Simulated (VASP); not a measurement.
# CsK2YF6 (Fm-3m) in VASP: notebook

Runs on CsK2YF6. Level: r2SCAN+D3(BJ). Tasks: single point, relaxation of cell and atoms.

All numbers are computed with VASP 6.6.1; they aren't measurements. Logs are shortened: lines on timing, memory, paths and dates and some standing lists are left out, and cuts for length are marked.

### Step 1. The cell of the first run

It takes space group Fm-3m (No. 225, cubic). The conventional cell has a = 10.080 Å, b = 10.080 Å, c = 10.080 Å, α = 90.00°, β = 90.00°, γ = 90.00°. Within 4.7 Å of K (site symmetry -43m) lie 12 F at 3.58 Å and 4 Cs at 4.36 Å and 4 Y at 4.36 Å. Cs (site symmetry m-3m) has 6 F at 2.86 Å within 3.8 Å. Within 2.9 Å of Y (site symmetry m-3m) lie 6 F at 2.18 Å. F (site symmetry 4mm) has 1 Y at 2.18 Å and 1 Cs at 2.86 Å within 2.9 Å.

### Step 2. Single point, r2SCAN+D3(BJ)

POSCAR

```
CsK2YF6
1.0
    0.0000000000      5.0400999485      5.0400999485
    5.0400999485      0.0000000000      5.0400999485
    5.0400999485      5.0400999485      0.0000000000
K Cs Y F
2 1 1 6
Direct
    0.7500000000      0.7500000000      0.7500000000
    0.2500000000      0.2500000000      0.2500000000
    0.5000000000      0.5000000000      0.5000000000
    0.0000000000      0.0000000000      0.0000000000
    0.7839957230      0.2160042770      0.2160042770
    0.2160042770      0.2160042770      0.7839957230
    0.2160042770      0.7839957230      0.7839957230
    0.2160042770      0.7839957230      0.2160042770
    0.7839957230      0.2160042770      0.7839957230
    0.7839957230      0.7839957230      0.2160042770
```

INCAR.step1

```
SYSTEM = CsK2YF6
PREC = Accurate ; ENCUT = 520
ISMEAR = 0 ; SIGMA = 0.01
LREAL = .False. ; LASPH = .True.
NELM = 100 ; NBANDS = 51
GGA = PE ; ALGO = Normal
EDIFF = 1E-4 ; LWAVE = .True.
LCHARG = .False.
```

INCAR.step2

```
SYSTEM = CsK2YF6
PREC = Accurate ; ENCUT = 520
EDIFF = 1E-6 ; ISMEAR = 0
SIGMA = 0.01 ; LREAL = .False.
LASPH = .True. ; NELM = 100
ALGO = Normal ; ISIF = 2
LWAVE = .False. ; LCHARG = .False.
METAGGA = R2SCAN ; LMIXTAU = .True.
IVDW = 12 ; VDW_S6 = 1.0
VDW_S8 = 0.78981345 ; VDW_A1 = 0.49484001
VDW_A2 = 5.73083694 ; NBANDS = 51
ISTART = 1
```

KPOINTS

```
regular mesh
0
Gamma
  3 3 3
  0 0 0
```

Potentials or basis: VASP PAW PBE potentials, release 64 (K_sv, Cs_sv, Y_sv, F).

Launch:

```
$ cat potpaw_PBE.64/K_sv/POTCAR potpaw_PBE.64/Cs_sv/POTCAR potpaw_PBE.64/Y_sv/POTCAR potpaw_PBE.64/F/POTCAR > POTCAR
$ cp INCAR.step1 INCAR
$ mpirun -np 1 vasp_std > vasp.out
$ cp INCAR.step2 INCAR
$ mpirun -np 1 vasp_std > vasp.out
```

OUTCAR:

```text
SYSTEM = CsK2YF6
   PREC = Accurate
   ENCUT = 520
   EDIFF = 1E-6
   ISMEAR = 0
   LREAL = .False.
   LASPH = .True.
   NELM = 100
   ISIF = 2
   METAGGA = R2SCAN
   IVDW = 12
   ISTART = 1
 IVDW          = 12

 ion  position               nearest neighbor table
   1  0.750  0.750  0.750-
   2  0.250  0.250  0.250-
   3  0.500  0.500  0.500-
   4  0.000  0.000  0.000-   5 2.18   6 2.18   7 2.18   8 2.18   9 2.18  10 2.18
   5  0.784  0.216  0.216-   4 2.18
   6  0.216  0.216  0.784-   4 2.18
   7  0.216  0.784  0.784-   4 2.18
   8  0.216  0.784  0.216-   4 2.18
   9  0.784  0.216  0.784-   4 2.18
  10  0.784  0.784  0.216-   4 2.18

  LATTYP: Found a face centered cubic cell.
 ALAT       =    10.0801998970

  Lattice vectors:

 A1 = (   0.0000000000,   5.0400999485,   5.0400999485)
 A2 = (   5.0400999485,   0.0000000000,   5.0400999485)
 A3 = (   5.0400999485,   5.0400999485,   0.0000000000)

Analysis of symmetry for initial positions (statically):
=====================================================================
 Subroutine PRICEL returns:
 Original cell was already a primitive cell.

 Routine SETGRP: Setting up the symmetry group for a
 face centered cubic supercell.

 Subroutine GETGRP returns: Found 48 space group operations
 (whereof 48 operations were pure point group operations)
 out of a pool of 48 trial point group operations.

The static configuration has the point symmetry O_h .

Analysis of symmetry for dynamics (positions and initial velocities):
=====================================================================
 Subroutine PRICEL returns:
 Original cell was already a primitive cell.

 Routine SETGRP: Setting up the symmetry group for a
 face centered cubic supercell.

 Subroutine GETGRP returns: Found 48 space group operations
 (whereof 48 operations were pure point group operations)
 out of a pool of 48 trial point group operations.

The dynamic configuration has the point symmetry O_h .

 Subroutine INISYM returns: Found 48 space group operations
 (whereof 48 operations are pure point group operations),
 and found     1 'primitive' translations

----------------------------------------------------------------------------------------

                                     Primitive cell

[... 91 lines left out ...]
   ISIF   =      2    stress and relaxation
   ISYM   =      2    0-nonsym 1-usesym 2-fastsym
   POTIM  = 0.5000    time-step for ionic-motion
   TEBEG  =    0.0;   TEEND  =   0.0 temperature during run
   PSTRESS=    0.0 pullay stress
   NELECT =      80.0000    total number of electrons
   NUPDOWN=      -1.0000    fix difference up-down
   EMIN   =  10.00;   EMAX   =-10.00  energy-range for DOS
   EFERMI =   0.00;   METHOD = LEGACY
   ISMEAR =     0;   SIGMA  =   0.01  broadening in eV -4-tet -1-fermi 0-gaus
   EFERMI_NEDOS =   21; number of points for ismear=-14 and -15
   IALGO  =     38    algorithm
   IMIX   =      4    mixing-type and parameters
     AMIX     =   0.40;   BMIX     =  1.00
     AMIX_MAG =   1.60;   BMIX_MAG =  1.00
  volume/ion in A,a.u.               =      25.61       172.80
  Fermi-wavevector in a.u.,A,eV,Ry     =   1.110851  2.099203 16.789442  1.233989
  Thomas-Fermi vector in A             =   2.247407
   LORBIT       =      0    0 simple, 1 ext, 2 COOP (PROOUT), +10 PAW based schemes
   METAGGA = R2SCAN    functional components
   LHFCALC =     F    Hartree Fock is set to
   AEXX    =    0.0000 exact exchange contribution
   IVDW    =    12    specifies the selected vdW correction
   LEPSILON=     F    determine dielectric tensor
   LRPA    =     F    only Hartree local field effects (RPA)
 non-spin polarized calculation
 Gauss-broadening in eV      SIGMA  =   0.01
  energy-cutoff  :      520.00
  volume of cell :      256.06
 maximum number of plane-waves:      6915
 NGX is ok and might be reduce to    54
   NGX = 27   NGY = 27   NGZ = 27

 number of electron      79.9999981 magnetization

 Free energy of the ion-electron system (eV)
  ---------------------------------------------------
  ext. energy  EPLUGINS =         0.00000000
  ---------------------------------------------------
  free energy    TOTEN  =      -109.89962472 eV

  energy without entropy =     -109.89962472  energy(sigma->0) =     -109.89962472

 E-fermi :  -3.6453     XC(G=0):  -7.5497

 val. band max:       -3.7235638322   @ k =  -0.3333   0.3333   0.0000
 cond. band min:       2.1150487415   @ k =   0.0000   0.0000   0.0000
 fundamental gap:      5.8386125737
 Fermi energy:        -3.6453399936

 k-point     1 :       0.0000    0.0000    0.0000
  band No.  band energies     occupation
      1     -42.6716      2.00000
      2     -32.7129      2.00000
      3     -32.7117      2.00000
      4     -24.6727      2.00000
      5     -24.6727      2.00000
      6     -24.6727      2.00000
[... 205 lines left out ...]
     50       6.0595      0.00000
     51       6.1825      0.00000

------------------------ aborting loop because EDIFF is reached ----------------------------------------

 Edisp (eV)   -0.47430

 E8    (eV) :    -0.1784

  FORCE on cell =-STRESS in cart. coord.  units (eV):
  Direction    XX          YY          ZZ          XY          YZ          ZX
  --------------------------------------------------------------------------------------
  -------------------------------------------------------------------------------------
  Total      -3.21682    -3.21682    -3.21682     0.00000     0.00000    -0.00000
  in kB     -20.12750   -20.12750   -20.12750     0.00000     0.00000    -0.00000
  external pressure =      -20.13 kB  Pullay stress =        0.00 kB

 VOLUME and BASIS-vectors are now :
 -----------------------------------------------------------------------------
  energy-cutoff  :      520.00
  volume of cell :      256.06
      direct lattice vectors                 reciprocal lattice vectors
     0.000000000  5.040099948  5.040099948    -0.099204382  0.099204382  0.099204382
     5.040099948  0.000000000  5.040099948     0.099204382 -0.099204382  0.099204382
     5.040099948  5.040099948  0.000000000     0.099204382  0.099204382 -0.099204382

 POSITION                                       TOTAL-FORCE (eV/Angst)
 -----------------------------------------------------------------------------------
      7.56015      7.56015      7.56015         0.000000      0.000000     -0.000000
      2.52005      2.52005      2.52005         0.000000      0.000000     -0.000000
      5.04010      5.04010      5.04010        -0.000000      0.000000     -0.000000
      0.00000      0.00000      0.00000        -0.000000      0.000000     -0.000000
      2.17737      5.04010      5.04010         0.017767      0.000000     -0.000000
      5.04010      5.04010      2.17737        -0.000000      0.000000      0.017767
      7.90283      5.04010      5.04010        -0.017767      0.000000     -0.000000
      5.04010      2.17737      5.04010        -0.000000      0.017767     -0.000000
      5.04010      7.90283      5.04010        -0.000000     -0.017767     -0.000000
      5.04010      5.04010      7.90283        -0.000000      0.000000     -0.017767
 -----------------------------------------------------------------------------------
    total drift:                               -0.000000     -0.000000      0.000000

  FREE ENERGIE OF THE ION-ELECTRON SYSTEM (eV)
  ---------------------------------------------------
  free  energy   TOTEN  =      -110.3739208396 eV

  energy  without entropy=     -110.3739208396  energy(sigma->0) =     -110.37392084
```

OUTCAR.step1:

```text
SYSTEM = CsK2YF6
   PREC = Accurate
   ENCUT = 520
   ISMEAR = 0
   LREAL = .False.
   LASPH = .True.
   NELM = 100
[... 445 lines left out ...]
      5.04010      2.17737      5.04010        -0.000000      0.133577      0.000000
      5.04010      7.90283      5.04010        -0.000000     -0.133577      0.000000
      5.04010      5.04010      7.90283        -0.000000      0.000000     -0.133577
 -----------------------------------------------------------------------------------
    total drift:                               -0.000000     -0.000000      0.000000

  FREE ENERGIE OF THE ION-ELECTRON SYSTEM (eV)
  ---------------------------------------------------
  free  energy   TOTEN  =       -52.2456588009 eV

  energy  without entropy=      -52.2456588009  energy(sigma->0) =      -52.24565880
```

Run time: 3.3 min. Hardware: 1 thread of Intel Xeon 6975P-C (Granite Rapids), shared host; peak memory 0.47 GiB.

What came out:

```yaml
Free_energy: -110.3739 eV
Pressure: -2.0 GPa
Largest_force: 0.018 eV/Å
Band_gap_on_the_k_mesh: 5.84 eV (least direct gap 5.88 eV)
Dispersion_energy_per_atom: -0.047 eV
```

Forces in eV/Å, atoms in the order of the input:
```
K    0.000  0.000  0.000
K    0.000  0.000  0.000
Cs   0.000  0.000  0.000
Y    0.000  0.000  0.000
F    0.018  0.000  0.000
F    0.000  0.000  0.018
F   -0.018  0.000  0.000
F    0.000  0.018  0.000
F    0.000 -0.018  0.000
F    0.000  0.000 -0.018
```

Levels at points of the mesh, in eV from the valence-band top:
| k point | band 37 | band 38 | band 39 | band 40 | band 41 | band 42 | band 43 | band 44 |
| --- | --- | --- | --- | --- | --- | --- | --- | --- |
| (0.00, 0.00, 0.00) | -0.12 | -0.04 | -0.04 | -0.04 | 5.84 | 8.87 | 8.87 | 8.94 |

Caveat: the PAW data sets were made with another functional, which shifts forces and pressure a little; spin-orbit coupling is left out, which moves the levels of the heavy elements; an odd mesh through Γ misses points on the zone boundary, where band edges can lie.

### Step 3. Relaxation of cell and atoms, r2SCAN+D3(BJ), target pressure -2 GPa, at which the enthalpy is minimised

This run uses another cell than the first one, of 24.71 Å³/atom.

POSCAR

```
CsK2YF6
1.0
    0.0000000000      4.9807370000      4.9807370000
    4.9807370000      0.0000000000      4.9807370000
    4.9807370000      4.9807370000      0.0000000000
K Cs Y F
2 1 1 6
Direct
    0.7500000000      0.7500000000      0.7500000000
    0.2500000000      0.2500000000      0.2500000000
    0.5000000000      0.5000000000      0.5000000000
    0.0000000000      0.0000000000      0.0000000000
    0.7806420000      0.2193580000      0.2193580000
    0.2193580000      0.2193580000      0.7806420000
    0.2193580000      0.7806420000      0.7806420000
    0.2193580000      0.7806420000      0.2193580000
    0.7806420000      0.2193580000      0.7806420000
    0.7806420000      0.7806420000      0.2193580000
```

INCAR.step1

```
SYSTEM = CsK2YF6
PREC = Accurate
ENCUT = 600
ISMEAR = 0
SIGMA = 0.01
LREAL = .False.
LASPH = .True.
NELM = 60
GGA = PE
ALGO = Normal
EDIFF = 1E-4
LWAVE = .True.
LCHARG = .False.
```

INCAR.step2

```
SYSTEM = CsK2YF6
PREC = Accurate
ENCUT = 600
EDIFF = 1E-6
ISMEAR = 0
SIGMA = 0.01
LREAL = .False.
LASPH = .True.
NELM = 60
ALGO = Normal
ISIF = 3
LWAVE = .False.
LCHARG = .False.
METAGGA = R2SCAN
LMIXTAU = .True.
IVDW = 12
VDW_S6 = 1.0
VDW_S8 = 0.78981345
VDW_A1 = 0.49484001
VDW_A2 = 5.73083694
IBRION = 2
NSW = 80
EDIFFG = -0.03
PSTRESS = -20.0
ISTART = 1
```

KPOINTS is that of step 2.

Potentials or basis: VASP PAW PBE potentials, release 64 (K_sv, Cs_sv, Y_sv, F).

Launch:

```
$ cat potpaw_PBE.64/K_sv/POTCAR potpaw_PBE.64/Cs_sv/POTCAR potpaw_PBE.64/Y_sv/POTCAR potpaw_PBE.64/F/POTCAR > POTCAR
$ cp INCAR.step1 INCAR
$ mpirun -np 1 vasp_std > vasp.out
$ cp INCAR.step2 INCAR
$ mpirun -np 1 vasp_std > vasp.out
```

Wall time 9.9 min (1 thread of Intel Xeon 6975P-C (Granite Rapids), shared host); peak memory 0.55 GiB.

The run converged. Its results:

| Item | Value |
| --- | --- |
| Free energy | -110.4076 eV |
| Relaxed volume | 25.37 Å³/atom |
| Relaxed cell | a = 7.105 Å, b = 7.105 Å, c = 7.105 Å, α = 60.00°, β = 60.00°, γ = 60.00° |
| Space group after relaxing (to 0.1 Å) | Fm-3m (No. 225) |
| Energy change on relaxing (the run minimises the enthalpy) | +5.3 meV/atom |
| Ionic steps | 4 |
| Pressure after relaxing | -1.9 GPa |
| Largest force after relaxing | 0.013 eV/Å |
| Band gap on the k mesh | 5.85 eV (least direct gap 5.89 eV) |
| Dispersion energy per atom | -0.048 eV |

Forces in eV/Å, atoms in the order of the input:
```
K    0.000  0.000  0.000
K    0.000  0.000  0.000
Cs   0.000  0.000  0.000
Y    0.000  0.000  0.000
F    0.013  0.000  0.000
F    0.000  0.000  0.013
F   -0.013  0.000  0.000
F    0.000  0.013  0.000
F    0.000 -0.013  0.000
F    0.000  0.000 -0.013
```

The path:
```csv
step,energy change (eV),largest force (eV/Å),pressure (GPa),volume (Å³)
1,0.0000,0.2693,-1.79,247.12
2,-0.0019,0.0923,-1.60,248.27
3,0.0059,0.0562,-1.44,249.21
4,0.0529,0.0132,-1.87,253.65
```

Final structure:
```yaml
crystal:
  lattice:
    - [0.00000, 5.02423, 5.02423]
    - [5.02423, 0.00000, 5.02423]
    - [5.02423, 5.02423, 0.00000]
  atoms:
    - { symbol: K, position: [0.75000, 0.75000, 0.75000] }
    - { symbol: K, position: [0.25000, 0.25000, 0.25000] }
    - { symbol: Cs, position: [0.50000, 0.50000, 0.50000] }
    - { symbol: Y, position: [0.00000, 0.00000, 0.00000] }
    - { symbol: F, position: [0.78352, 0.21648, 0.21648] }
    - { symbol: F, position: [0.21648, 0.21648, 0.78352] }
    - { symbol: F, position: [0.21648, 0.78352, 0.78352] }
    - { symbol: F, position: [0.21648, 0.78352, 0.21648] }
    - { symbol: F, position: [0.78352, 0.21648, 0.78352] }
    - { symbol: F, position: [0.78352, 0.78352, 0.21648] }
```

Levels at points of the mesh, in eV from the valence-band top:
```csv
k point,band 36,band 37,band 38,band 39,band 40,band 41,band 42,band 43,band 44,band 45
"(0.00, 0.00, 0.00)",-0.14,-0.14,-0.04,-0.04,-0.04,5.85,8.87,8.87,8.94,8.94
```

Caveat: the cell is relaxed towards a set pressure, so the run minimises the enthalpy, not the energy; the PAW data sets were made with another functional, which shifts forces and pressure a little; spin-orbit coupling is left out, which moves the levels of the heavy elements; an odd mesh through Γ misses points on the zone boundary, where band edges can lie.
